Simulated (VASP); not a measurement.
Runs of VASP 6.6.1 on Ni3GeC. Symmetry: Pm-3m, No. 221, cubic system. The conventional cell has a = 3.809 Å, b = 3.809 Å, c = 3.809 Å, α = 90.00°, β = 90.00°, γ = 90.00°. Ge (site symmetry m-3m) is surrounded by 12 Ni at 2.69 Å. Ni (site symmetry 4/mmm) is surrounded by 2 C at 1.90 Å. C (site symmetry m-3m) has 6 Ni at 1.90 Å as nearest neighbours. The cell comes from a database or a generator and needn't be the stable form of this composition.

| task | level | potentials or basis | spin | U | cell | k mesh | cutoff (eV) | smearing | gap on the mesh (eV) | pressure (GPa) | moment (μB) |
| --- | --- | --- | --- | --- | --- | --- | --- | --- | --- | --- | --- |
| single point | PBE | VASP PAW PBE potentials, release 54 (Ge_d, Ni, C) | collinear, ferromagnetic start | - | as given | 7 × 7 × 7 | 520 | gaussian 0.1 eV | none | 0.9 | 0.00 |
| relaxation of the atoms | PBEsol+rVV10+U | VASP PAW PBE potentials, release 64 (Ge, Ni, C) | non-collinear, antiferromagnetic start, SOC | Ni d U = 3.5 eV | atoms relaxed from: cell strained at random at fixed volume | 5 × 5 × 5 | 500 | fermi-dirac 0.05 eV | - | -14.1 | 0.00 |
| single point | PBE | VASP PAW PBE potentials, release 64 (Ge_d, Ni, C) | collinear, ferromagnetic start | - | as given | 7 × 7 × 7 | 520 | fermi-dirac 0.05 eV | none | (a) | 0.00 |
| single point | PBE | VASP PAW PBE potentials, release 64 (Ge_d, Ni, C) | collinear, ferromagnetic start | - | atoms moved at random, drawn with an rms of 0.05 Å | 7 × 7 × 7 | 520 | fermi-dirac 0.05 eV | none | 1.0 | 0.00 |

Estimate the missing entries.

(a) 0.8.

Caveats: the relaxation stopped at its first step, so nothing moved (some runs); the PAW data sets were made with another functional, which shifts forces and pressure a little (some runs); the U is typed as a test and isn't derived for this compound (some runs).

A k mesh can miss the band edges, and rows without SOC leave out spin-orbit coupling on Ge.

A gap of «none» marks a metal or a gap under the smearing width.

The runs don't all hold the same shells in valence.

Timing: 4 timed runs behind this (inputs of 5 atoms) took 60 s to 12 min of wall time each, on one MPI rank of AMD EPYC 7R43 (Zen 3) or Intel Xeon Platinum 8259CL (Skylake/Cascade Lake). Launch command of the longest: `mpirun -np 1 vasp_std > vasp.out`. The hosts were shared with other jobs.
